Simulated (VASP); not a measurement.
BN (wurtzite): the lattice constant c from VASP (plane waves, PAW) at several levels of theory. Static lattice.  The measured value holds thermal and zero-point effects that the static calculation lacks.

```json
[
 {"level": "LDA", "lattice constant c (Å)": "4.179", "error against measurement": "-0.5 %"},
 {"level": "PBE", "lattice constant c (Å)": "4.226", "error against measurement": "+0.6 %"},
 {"level": "PBEsol", "lattice constant c (Å)": "4.206", "error against measurement": "+0.1 %"},
 {"level": "RPBE", "lattice constant c (Å)": "4.247", "error against measurement": "+1.1 %"},
 {"level": "AM05", "lattice constant c (Å)": "4.203", "error against measurement": "+0.1 %"},
 {"level": "PBE-D3(BJ)", "lattice constant c (Å)": "4.205", "error against measurement": "+0.1 %"},
 {"level": "PBE-D4", "lattice constant c (Å)": "4.206", "error against measurement": "+0.1 %"},
 {"level": "optB88-vdW", "lattice constant c (Å)": "4.226", "error against measurement": "+0.6 %"},
 {"level": "rev-vdW-DF2", "lattice constant c (Å)": "4.220", "error against measurement": "+0.5 %"},
 {"level": "revTPSS", "lattice constant c (Å)": "4.220", "error against measurement": "+0.5 %"},
 {"level": "SCAN", "lattice constant c (Å)": "4.205", "error against measurement": "+0.1 %"},
 {"level": "r2SCAN", "lattice constant c (Å)": "4.213", "error against measurement": "+0.3 %"},
 {"level": "r2SCAN+rVV10", "lattice constant c (Å)": "4.210", "error against measurement": "+0.2 %"}
]
```

Measured: 4.200 Å (as given by K. Doll et al., Physical Review B (2008), arXiv:0810.5476). Published measurements of c for this phase scatter by some tenths of a percent, so small differences in error don't rank the levels.

The cell of the LDA run:

```cif
data_B2N2
_chemical_formula_sum 'B2 N2'
_space_group_name_H-M_alt 'P 1'
_space_group_IT_number 1
_cell_length_a 2.52585
_cell_length_b 2.52585
_cell_length_c 4.17902
_cell_angle_alpha 90.000
_cell_angle_beta 90.000
_cell_angle_gamma 120.000
loop_
_space_group_symop_operation_xyz
  'x, y, z'
loop_
_atom_site_label
_atom_site_type_symbol
_atom_site_fract_x
_atom_site_fract_y
_atom_site_fract_z
_atom_site_occupancy
B1 B 0.66667 0.33333 0.50030 1
B2 B 0.33333 0.66667 0.00030 1
N1 N 0.66667 0.33333 0.87470 1
N2 N 0.33333 0.66667 0.37470 1
```

Only levels that ran to the end are used. Left out are those held back, those with too coarse a band path, GW runs whose mesh misses a band edge, hybrids' fits of cells that aren't cubic and levels without matching references; a question may draw on a part of the rest.

The compound is BN in the wurtzite structure, a metastable high-pressure form.
